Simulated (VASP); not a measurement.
A run of VASP 6.6.1 is set up as follows.

Contents of INCAR:

```
ALGO     = Fast           # electronic algorithm
DIPOL    = 0.5 0.5 0.500
EDIFF    = 1E-7           # SCF threshold, eV
ENCUT    = 520            # plane-wave cutoff, eV
GGA      = PE             # functional
IDIPOL   = 3            
ISIF     = 2              # what is computed and relaxed
ISMEAR   = 0              # smearing method
LASPH    = T              # aspherical terms in the spheres
LCHARG   = T              # write CHGCAR
LDIPOL   = T            
LELF     = T              # ELF
LREAL    = F              # projectors in reciprocal space
LVACPOTAV= T            
LVHAR    = T            
LWAVE    = F              # write WAVECAR
NELM     = 60             # most SCF steps
PREC     = Accurate       # precision mode
SIGMA    = 0.05           # smearing width, eV
```

KPOINTS

```
k-points
0
Gamma
  7 7 1
```

File POSCAR:

```
Ba2Zn
1.0
    4.1508984700      0.0000000000      0.0000000000
    0.0000000000      4.1508984700      0.0000000000
    0.0000000000      0.0000000000     26.4540177685
Ba Zn
4 2
Direct
    0.0000000000      0.0000000000      0.2835108098
    0.0000000000      0.0000000000      0.4285888249
    0.5000000000      0.5000000000      0.5714111751
    0.5000000000      0.5000000000      0.7164891902
    0.5000000000      0.5000000000      0.3560498173
    0.0000000000      0.0000000000      0.6439501827
```

Potentials or basis: VASP PAW PBE potentials, release 64 (Ba_sv, Zn).

Command:

```bash
$ cat potpaw_PBE.64/Ba_sv/POTCAR potpaw_PBE.64/Zn/POTCAR > POTCAR
$ mpirun -np 1 vasp_std > vasp.out
```

What does it give for the work function of the upper face?

2.52 eV.

Predict the work function of the lower face.

2.52 eV.

Estimate the largest force.

0.069 eV/Å.

What does it give for the band gap on the k mesh?

None (metal or under the smearing width).

Forces on the atoms (eV/Å):
```
Ba   0.000  0.000  0.025
Ba   0.000  0.000  0.049
Ba   0.000  0.000 -0.049
Ba   0.000  0.000 -0.025
Zn   0.000  0.000 -0.069
Zn   0.000  0.000  0.069
```

Spin-orbit coupling is left out, which matters for the levels of Ba.

Run time: the VASP run behind this took 4.5 min (wall time) on one MPI rank of Intel Xeon Platinum 8559C (Emerald Rapids). The host was shared, so the time is rough.
